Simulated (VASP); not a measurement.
# Ba2TeSe: structure and properties in VASP

What structure does Ba2TeSe take at this level, and what are its properties? The steps: rough relaxation of the start cell, full relaxation (RPBE), single point with fields (RPBE), band structure (RPBE), density of states (RPBE), band structure (RPBE + SOC), field gradients at the nuclei (RPBE), band structure (r2SCAN) and total and projected DOS (RPBE) with a changed input. The cell is invented: it takes the structure of a Materials Project entry for TePb2Se (space group 166 there), with some of its atoms replaced by other elements, volume scaled by an estimate. It may not be a known or stable phase.

Method: RPBE; plane waves and PAW (Ba_sv, Te, Se), in the first sound run; inputs show where later runs differ, in VASP 6.6.1.

This is a report of a sequence of runs, with most program output left out.

The structure was built from a prototype and need not be the compound's stable phase.

**1. The starting structure**

Before any relaxation, the start is as follows. It takes space group R-3m (No. 166, trigonal). The conventional cell has a = 4.572 Å, b = 4.572 Å, c = 22.388 Å, α = 90.00°, β = 90.00°, γ = 120.00°. Nearest to Ba lie 3 Se at 3.17 Å and 3 Te at 3.30 Å. Nearest to Te lie 6 Ba at 3.30 Å. Nearest to Se lie 6 Ba at 3.17 Å. It derives from TePb2Se. It takes the structure of a Materials Project entry for TePb2Se (space group 166 there), with some of its atoms replaced by other elements, volume scaled by an estimate. Farther neighbours and most contacts between anions are not listed.

**2. Rough relaxation of the start cell**

The start is only an estimate, so a cheap relaxation brings it near a minimum before any careful run. RPBE by itself binds more weakly than PBE and expands cells.

Contents of INCAR:

```
SYSTEM = Ba2TeSe
PREC = Normal
ENCUT = 400
EDIFF = 1E-05
NELM = 60
ISMEAR = 0
SIGMA = 0.05
LREAL = .FALSE.
ALGO = Fast
GGA = RP
NBANDS = 22
LORBIT = 11
LWAVE = .FALSE.
LCHARG = .FALSE.
KPAR = 2
IBRION = 2
NSW = 40
ISIF = 3
EDIFFG = -0.04
```

Contents of POSCAR:

```
Ba2TeSe
1.0
    2.2861760000      1.3199240000      7.4625500000
   -2.2861760000      1.3199240000      7.4625500000
    0.0000000000     -2.6398480000      7.4625500000
Ba Te Se
2 1 1
Direct
    0.7446973700      0.7446973700      0.7446973700
    0.2553026300      0.2553026300      0.2553026300
    0.5000000000      0.5000000000      0.5000000000
    0.0000000000      0.0000000000      0.0000000000
```

Contents of KPOINTS:

```
Automatic mesh
0
Gamma
4 4 4
0 0 0
```

Potentials, in the order of the species: Ba_sv, Te and Se (PBE family, release 64).

Started as:

```sh
> mpirun -np 2 vasp_std
```

Run time: 58 s. Hardware: 2 MPI ranks of Intel Xeon 6975P-C (Granite Rapids), shared host; peak memory 0.49 GiB; 1.9 min of CPU time.

The gap is read on the k-mesh alone, so it is an upper bound where the band edges lie off the mesh, and a coarse mesh can show a gap where there is none. Harder data sets than Ba_sv exist (the GW ones), and pressures, volumes and forces can shift noticeably with them. This relaxation is a rough one on cheap settings, only to bring the start near its minimum. The PAW data sets were made with PBE, which is usual practice but a small mismatch for other functionals. After so large a change of volume the plane waves of the start cell no longer fit, so the final stress carries a basis-set error. The run keeps the 12 symmetry operations of its start, so it cannot find a distortion of lower symmetry.

Relaxation path:

| step | energy less that of the first step (eV) | largest force (eV/Å) | pressure (GPa) | volume (Å³) |
| --- | --- | --- | --- | --- |
| 1 | 0.0000 | 0.0120 | 10.76 | 135.11 |
| 2 | -0.8659 | 0.1276 | -1.89 | 184.52 |
| 3 | -0.9565 | 0.1052 | 0.10 | 169.59 |
| 4 | -0.9567 | 0.1063 | 0.02 | 170.33 |
| 5 | -0.9563 | 0.1076 | -0.11 | 171.09 |
| 6 | -0.9576 | 0.0781 | -0.04 | 170.43 |
| 7 | -0.9581 | 0.0469 | 0.03 | 169.85 |
| 8 | -0.9573 | 0.0084 | 0.26 | 168.70 |
| 9 | -0.9581 | 0.0381 | 0.16 | 169.59 |
| 10 | -0.9581 | 0.0430 | 0.10 | 169.70 |
| 11 | -0.9586 | 0.0161 | 0.04 | 170.18 |

| conventional cell, symmetrised | before | after | change |
| --- | --- | --- | --- |
| a (Å) | 4.572 | 4.933 | +7.9 % |
| b (Å) | 4.572 | 4.933 | +7.9 % |
| c (Å) | 22.388 | 24.222 | +8.2 % |
| volume (Å³/atom) | 33.78 | 42.54 | +26.0 % |

The atoms that moved most (Å, as changes of fractional coordinates times the final cell):

| atom | dx | dy | dz | length |
| --- | --- | --- | --- | --- |
| Ba1 | 0.000 | 0.000 | 0.015 | 0.015 |
| Ba2 | 0.000 | 0.000 | -0.015 | 0.015 |

The relaxed structure:

```xyz
4
Lattice="2.4667 1.4241 8.0739 -2.4667 1.4241 8.0739 0.0000 -2.8483 8.0739" Properties=species:S:1:pos:R:3 pbc="T T T"
Ba    0.0000    0.0000   18.0531
Ba    0.0000    0.0000    6.1686
Te    0.0000    0.0000   12.1109
Se    0.0000    0.0000    0.0000
```

Numbers from this step:

- electrons: 32
- bands: 22
- irreducible k-points: 13
- symmetry operations: 12
- free energy (TOTEN): -16.99 eV
- Fermi energy: 1.872 eV
- pressure: 0.03715 GPa
- metallic, judged on the points sampled: no
- valence top at k: 0, 0, 0
- conduction bottom at k: 0.5, 0.5, 0
- least direct gap at k: 0.5, 0.5, 0
- SCF cycles over all ionic steps: 81
- gap on the k-mesh: 1.858 eV
- least direct gap on the k-mesh: 2.192 eV

It ends with a largest force of 0.016 eV/Å and a pressure of 0.04 GPa.

**3. Full relaxation (RPBE)**

Properties are meant for the cell that this level of theory prefers, so cell and atoms are relaxed first (ISIF = 3) until forces and stress are small; EDIFFG sets the threshold.

Contents of INCAR:

```
SYSTEM = Ba2TeSe
PREC = Accurate
ENCUT = 400
EDIFF = 1E-06
NELM = 100
ISMEAR = 0
SIGMA = 0.05
LREAL = .FALSE.
ALGO = Normal
GGA = RP
NBANDS = 22
LORBIT = 11
LWAVE = .FALSE.
LCHARG = .FALSE.
KPAR = 2
IBRION = 2
NSW = 60
ISIF = 3
EDIFFG = -0.01
```

Contents of POSCAR:

```
Ba2TeSe
1.0
    2.4666814261      1.4241387789      8.0739036633
   -2.4666814261      1.4241387789      8.0739036633
    0.0000000000     -2.8482775577      8.0739036633
Ba Te Se
2 1 1
Direct
    0.7453289299      0.7453289299      0.7453289299
    0.2546710701      0.2546710701      0.2546710701
    0.5000000000      0.5000000000      0.5000000000
    0.0000000000      0.0000000000      0.0000000000
```

Contents of KPOINTS:

```
Automatic mesh
0
Gamma
5 5 5
0 0 0
```

Started as:

```sh
> mpirun -np 2 vasp_std
```

The job ended after 53 s (2 MPI ranks; peak memory 0.88 GiB; 1.7 min of CPU time).

Little changed from the start: no atom moved by 0.005 Å and no cell edge by 0.1 %.

Numbers from this step:

```yaml
irreducible_k_points: 19
free_energy_toten: -17.00 eV
fermi_energy: 1.874 eV
pressure: 0.002974 GPa
conduction_bottom_at_k: -0.4, -0.4, 0.2
least_direct_gap_at_k: -0.4, -0.4, 0.2
scf_cycles_over_all_ionic_steps: 19
gap_on_the_k_mesh: 1.951 eV
least_direct_gap_on_the_k_mesh: 2.276 eV
```

It ends with a largest force of 0.008 eV/Å and a pressure of 0.00 GPa.

**4. Single point with fields (RPBE)**

The relaxed cell gets a fresh self-consistent run, on a basis set for its own volume, to fix the density and to check the remaining stress.

INCAR, as its differences from that of step 3:

```diff
@@ -13,7 +13,5 @@
 LWAVE = .FALSE.
-LCHARG = .FALSE.
-KPAR = 2
-IBRION = 2
-NSW = 60
-ISIF = 3
-EDIFFG = -0.01
+LCHARG = .TRUE.
+ISIF = 2
+LELF = .TRUE.
+LVHAR = .TRUE.
```

Contents of POSCAR:

```
Ba2TeSe
1.0
    2.4661263638      1.4238183138      8.0763280829
   -2.4661263638      1.4238183138      8.0763280829
    0.0000000000     -2.8476366275      8.0763280829
Ba Te Se
2 1 1
Direct
    0.7453535018      0.7453535018      0.7453535018
    0.2546464982      0.2546464982      0.2546464982
    0.5000000000      0.5000000000      0.5000000000
    0.0000000000      0.0000000000      0.0000000000
```

KPOINTS is that of step 3.

Started as:

```sh
> mpirun -np 2 vasp_std
```

Run time: 37 s. Hardware: 2 MPI ranks; peak memory 0.61 GiB.

This step gave:

| Item | Value |
| --- | --- |
| SCF cycles | 15 |
| Fermi energy | 1.873 eV |
| pressure | 7.34e-4 GPa |

Valence electrons inside each PAW sphere by angular momentum. Sphere charges, by row:

| atom | s (e) | p (e) | d (e) | tot (e) |
| --- | --- | --- | --- | --- |
| Ba1 | 2.008 | 5.625 | 0.235 | 7.869 |
| Ba2 | 2.008 | 5.625 | 0.235 | 7.869 |
| Te3 | 1.335 | 2.129 | 0.003 | 3.466 |
| Se4 | 1.432 | 2.421 | 0.002 | 3.855 |

ELF in the ac plane of the cell as run, not the conventional one, at fractional y = 0.000, with atoms of Se within 0.2 Å of it. It is the smooth field of the valence electrons, not physical close to the nuclei.

Ten even steps from '_' (0.01) to '@' (0.86), each cell a mean:
```
++**@@@@@@++..________________________::##@@@@%%
@@##%%@@@@%%--__________________________--##@@@@
@@@@@@@@@@@@**::______________..__________--##@@
%%@@@@@@@@@@%%==..__::::..______....________--**
++##@@@@@@@@@@**::__::++++--..__......________::
..--**%%@@@@@@%%==....++####==..__......________
____..--**##%%%%**..__--##@@%%++::__......______
________..--++****--__..++%%@@%%**::__....______
____________..::----..__..**@@@@%%++..__________
______..::::..____....____::**%%@@%%++..________
______..--++++--..__________..++%%%%##--________
________::**####++..__________..--****==..______
__________==##@@%%**::____________::--==::______
__________..++%%@@@@**::____..::..__......______
______..____..++%%@@@@**..__..==++==::..________
______......__..++%%@@%%==....==######==::______
________......__..==##%%**--__::##%%@@%%##++::__
..________......__..--****==....++%%@@@@@@@@##==
**--________......____::----..__::##@@@@@@@@@@%%
@@##--..______....______......__..++@@@@@@@@@@@@
@@@@##==__________________________::##@@@@@@%%@@
%%@@@@##--__________________________==%%@@@@##**
++%%@@@@##::________________________..**@@@@%%++
```
Columns run along a (8.6 Å), rows up along c (8.6 Å). Atoms in or near the plane, at fractional coordinates: Se at (0.00, 0.00).

Electrostatic potential energy in the ac plane of the cell as run, not the conventional one, at fractional y = 0.000, with atoms of Se within 0.2 Å of it. With pseudopotentials it is smooth inside the atoms' cores, unlike the true potential.

Ten even steps from '_' (-39 eV) to '@' (4 eV), each cell a mean:
```
--::__++@@@@@@@@@@@@@@@@@@@@@@@@@@@@@@@@@@@@++__
______..##@@@@@@@@@@@@@@@@@@@@@@@@@@@@@@@@@@@@++
**..____==%%@@@@@@@@%%@@@@@@@@@@@@@@@@@@@@@@@@@@
@@##==::==%%@@@@@@%%%%%%%%@@@@@@@@@@@@@@@@@@@@@@
@@@@%%####%%@@@@@@@@%%####%%%%@@@@@@@@@@@@@@@@@@
@@@@@@@@@@@@@@@@@@@@%%########%%@@@@@@@@@@@@@@@@
@@@@@@@@@@@@@@@@@@@@@@%%########%%@@@@@@@@@@@@@@
@@@@@@@@@@@@@@@@@@@@@@%%####**####%%@@@@@@@@@@@@
@@@@@@%%%%@@@@@@@@@@@@@@%%####**####%%@@@@@@@@@@
@@@@@@%%%%%%%%@@@@@@@@@@@@%%####**####%%@@@@@@@@
@@@@@@%%%%####%%%%@@@@@@@@@@%%########%%@@@@@@@@
@@@@@@@@%%########%%@@@@@@@@@@%%%%####%%%%@@@@@@
@@@@@@@@%%%%########%%@@@@@@@@@@@@%%%%%%%%@@@@@@
@@@@@@@@@@%%####**####%%@@@@@@@@@@@@@@%%%%%%@@@@
@@@@@@@@@@@@%%####**####%%@@@@@@@@@@@@@@@@@@@@@@
@@@@@@@@@@@@@@%%####**##%%%%@@@@@@@@@@@@@@@@@@@@
@@@@@@@@@@@@@@@@%%########%%@@@@@@@@@@@@@@@@@@@@
@@@@@@@@@@@@@@@@@@%%%%####%%%%@@@@@@%%%%%%@@@@@@
@@@@@@@@@@@@@@@@@@@@@@%%%%%%%%@@@@@@%%##++**%%@@
@@@@@@@@@@@@@@@@@@@@@@@@%%%%%%@@@@@@@@##..__::**
++%%@@@@@@@@@@@@@@@@@@@@@@@@@@@@@@@@@@%%--______
__==%%@@@@@@@@@@@@@@@@@@@@@@@@@@@@@@@@@@**..__..
==__==@@@@@@@@@@@@@@@@@@@@@@@@@@@@@@@@@@@@++__--
```
Columns run along a (8.6 Å; values clipped at the 3rd and 97th percentile), rows up along c (8.6 Å). Atoms in or near the plane, at fractional coordinates: Se at (0.00, 0.00).

Valence density in the ac plane of the cell as run, not the conventional one, at fractional y = 0.000, with atoms of Se within 0.2 Å of it. It is the smooth field of the valence electrons, not physical close to the nuclei.

Ten even steps from '_' (-0.02 e/Å³) to '@' (0.83 e/Å³), each cell a mean:
```
..::%%##--..____________________________..--##%%
%%**##@@**::..____________________________..--##
##@@@@@@%%==::..____..______________________..--
--++%%@@%%++--..............__________________..
..::==****++--::......::::::....________________
__....::--==--::......::--==::....______________
____....::::::::......::--++++--....____________
______..............__..::==****--::..__________
______............______..::++##**--....________
______..........__________..::++**++--..________
______....::::....__________..::====--::..______
________..--==--::..__________..::----::..______
________..::==++++--..__________....::::..______
__________..--++**++--..________..........______
__________....--**##++::..____............______
____________....--++**==::..........::......____
______________....--====--........::----::....__
________________....::----::......::==++++--::..
..__________________....::........::==##%%##++::
--..____________________............--##@@@@@@**
##==..____________________________..::++@@@@%%@@
%%%%==..____________________________..::**@@++::
__##%%--..____________________________..--##%%..
```
Columns run along a (8.6 Å), rows up along c (8.6 Å). Atoms in or near the plane, at fractional coordinates: Se at (0.00, 0.00).

In this run the pressure is 0.00 GPa, small enough to go on; single stress components reach 0.02 GPa.

**5. Band structure (RPBE)**

The mesh alone shows little of the dispersion and can miss band extrema, so KPOINTS_OPT adds a path through the symmetry points after the self-consistent cycle.

Contents of INCAR:

```
SYSTEM = Ba2TeSe
PREC = Accurate
ENCUT = 400
EDIFF = 1E-06
NELM = 100
ISMEAR = 0
SIGMA = 0.05
LREAL = .FALSE.
ALGO = Normal
GGA = RP
NBANDS = 30
LORBIT = 11
LWAVE = .FALSE.
LCHARG = .FALSE.
KPAR = 2
```

POSCAR is that of step 4.

KPOINTS is that of step 4.

Contents of KPOINTS_OPT:

```
Line mode
16
Line-mode
Reciprocal
  0.00000000   0.00000000   0.00000000 GAMMA
  0.50000000   0.00000000   0.00000000 L

  0.50000000   0.00000000   0.00000000 L
  0.50000000   0.18738668  -0.18738668 B1

  0.81261332   0.50000000   0.18738668 B
  0.50000000   0.50000000   0.50000000 Z

  0.50000000   0.50000000   0.50000000 Z
  0.00000000   0.00000000   0.00000000 GAMMA

  0.00000000   0.00000000   0.00000000 GAMMA
  0.34369334   0.00000000  -0.34369334 X

  0.65630666   0.34369334   0.00000000 Q
  0.50000000   0.50000000   0.00000000 F

  0.50000000   0.50000000   0.00000000 F
  0.65630666   0.65630666   0.18738668 P1

  0.65630666   0.65630666   0.18738668 P1
  0.50000000   0.50000000   0.50000000 Z

  0.50000000   0.00000000   0.00000000 L
  0.81261332   0.34369334   0.34369334 P
```

Started as:

```sh
> mpirun -np 2 vasp_std
```

The job ended after 3.8 min (2 MPI ranks; peak memory 0.87 GiB; 7.5 min of CPU time).

Spin-orbit coupling is off here; it can split and shift levels that hold much weight on Ba and Te by tenths of an eV or more.

Numbers from this step:

```
SCF cycles                        : 14
bands                             : 30
Fermi energy                      : 1.880 eV
pressure                          : 0.003610 GPa
least gap on mesh and path        : 1.859 eV
least direct gap on mesh and path : 2.193 eV
conduction bottom at k            : 0.5, 0.5, 0
least direct gap at k             : 0.5, 0.5, 0
```

The electronic bands at the labelled points (eV, zero at the valence-band top; v1 is the highest filled band, c1 the lowest empty one):

| point | v4 | v3 | v2 | v1 | c1 | c2 | c3 | c4 |
| --- | --- | --- | --- | --- | --- | --- | --- | --- |
| Γ | -1.13 | -0.11 | 0.00 | 0.00 | 2.71 | 3.21 | 3.21 | 3.22 |
| 0.47 of the way | -1.05 | -0.85 | -0.46 | -0.28 | 2.90 | 3.52 | 3.90 | 4.04 |
| L | -1.01 | -0.98 | -0.88 | -0.53 | 2.84 | 3.03 | 4.78 | 5.13 |
| 0.53 of the way | -1.00 | -0.99 | -0.79 | -0.71 | 3.37 | 3.65 | 4.08 | 4.33 |
| B1 | -1.01 | -0.88 | -0.88 | -0.83 | 3.25 | 3.47 | 4.36 | 4.63 |
| jump to B | -1.01 | -0.88 | -0.88 | -0.83 | 3.25 | 3.47 | 4.36 | 4.63 |
| 0.47 of the way | -1.00 | -0.60 | -0.58 | -0.52 | 2.72 | 2.89 | 4.07 | 4.42 |
| Z | -0.94 | -0.94 | -0.35 | -0.35 | 3.30 | 3.41 | 3.79 | 3.79 |
| 0.47 of the way | -1.04 | -0.59 | -0.18 | -0.18 | 3.17 | 3.37 | 3.42 | 3.42 |
| Γ | -1.13 | -0.11 | 0.00 | 0.00 | 2.71 | 3.21 | 3.21 | 3.22 |
| 0.47 of the way | -1.03 | -0.88 | -0.70 | -0.37 | 3.37 | 3.56 | 3.70 | 3.96 |
| X | -0.99 | -0.91 | -0.87 | -0.83 | 3.26 | 3.81 | 3.94 | 4.76 |
| jump to Q | -0.99 | -0.91 | -0.87 | -0.83 | 3.26 | 3.81 | 3.94 | 4.76 |
| 0.47 of the way | -1.06 | -0.97 | -0.72 | -0.59 | 2.34 | 4.08 | 4.44 | 5.07 |
| F | -1.09 | -1.02 | -0.42 | -0.33 | 1.86 | 4.45 | 4.63 | 4.70 |
| 0.47 of the way | -1.10 | -1.03 | -0.43 | -0.34 | 1.88 | 4.39 | 4.64 | 4.65 |
| P1 | -1.10 | -1.04 | -0.48 | -0.36 | 1.97 | 4.24 | 4.56 | 4.66 |
| 0.47 of the way | -1.04 | -0.63 | -0.48 | -0.31 | 2.36 | 3.61 | 3.88 | 4.02 |
| Z | -0.94 | -0.94 | -0.35 | -0.35 | 3.30 | 3.41 | 3.79 | 3.79 |
| jump to L | -1.01 | -0.98 | -0.88 | -0.53 | 2.84 | 3.03 | 4.78 | 5.13 |
| 0.47 of the way | -1.03 | -1.03 | -0.74 | -0.47 | 2.38 | 3.58 | 4.69 | 4.97 |
| P | -1.10 | -1.04 | -0.48 | -0.36 | 1.97 | 4.24 | 4.56 | 4.66 |

Of the projections kept (Ba, Te, Se), the largest for each band there, as a share of the weight inside these atoms' spheres; weight between the spheres isn't counted:

| point | v4 | v3 | v2 | v1 | c1 | c2 | c3 | c4 |
| --- | --- | --- | --- | --- | --- | --- | --- | --- |
| Γ | Se 0.66 | Se 0.50 | Te 0.69 | Te 0.69 | Ba 0.47 | Ba 0.94 | Ba 0.94 | Ba 0.93 |
| L | Se 0.85 | Se 0.86 | Te 0.82 | Te 0.85 | Ba 0.88 | Ba 0.79 | Ba 0.73 | Ba 0.75 |
| B1 | Se 0.74 | Se 0.52 | Te 0.64 | Te 0.78 | Ba 0.82 | Ba 0.82 | Ba 0.81 | Ba 0.82 |
| B | Se 0.74 | Se 0.52 | Te 0.64 | Te 0.78 | Ba 0.82 | Ba 0.82 | Ba 0.81 | Ba 0.82 |
| Z | Se 0.87 | Se 0.87 | Te 0.85 | Te 0.85 | Ba 0.81 | Ba 0.87 | Ba 0.95 | Ba 0.95 |
| Γ | Se 0.66 | Se 0.50 | Te 0.69 | Te 0.69 | Ba 0.47 | Ba 0.94 | Ba 0.94 | Ba 0.93 |

The path lowers the gap by 0.09 eV against the mesh alone, so a band edge lies off the mesh.

(Continued in part 2 of 2.)

[Lines on the potential files, build, host, timing and source positions are cut from VASP's logs without a mark.]

[Logs are printed without paths, hosts, clocks, repeated set-up lines and the standing remarks that a program may print on its own settings, such as how far it seeks lower states.]

[Hosts, paths, dates, database ids (printed as entryN), source tags and the programs' standing remarks are cut or masked in the printed files.]

[A measured line is paired with the nearest computed mode of its activity, which favours agreement.]

[In band tables of VASP the shares of atoms and orbitals are scaled to a sum of 1 inside the atoms' spheres.]
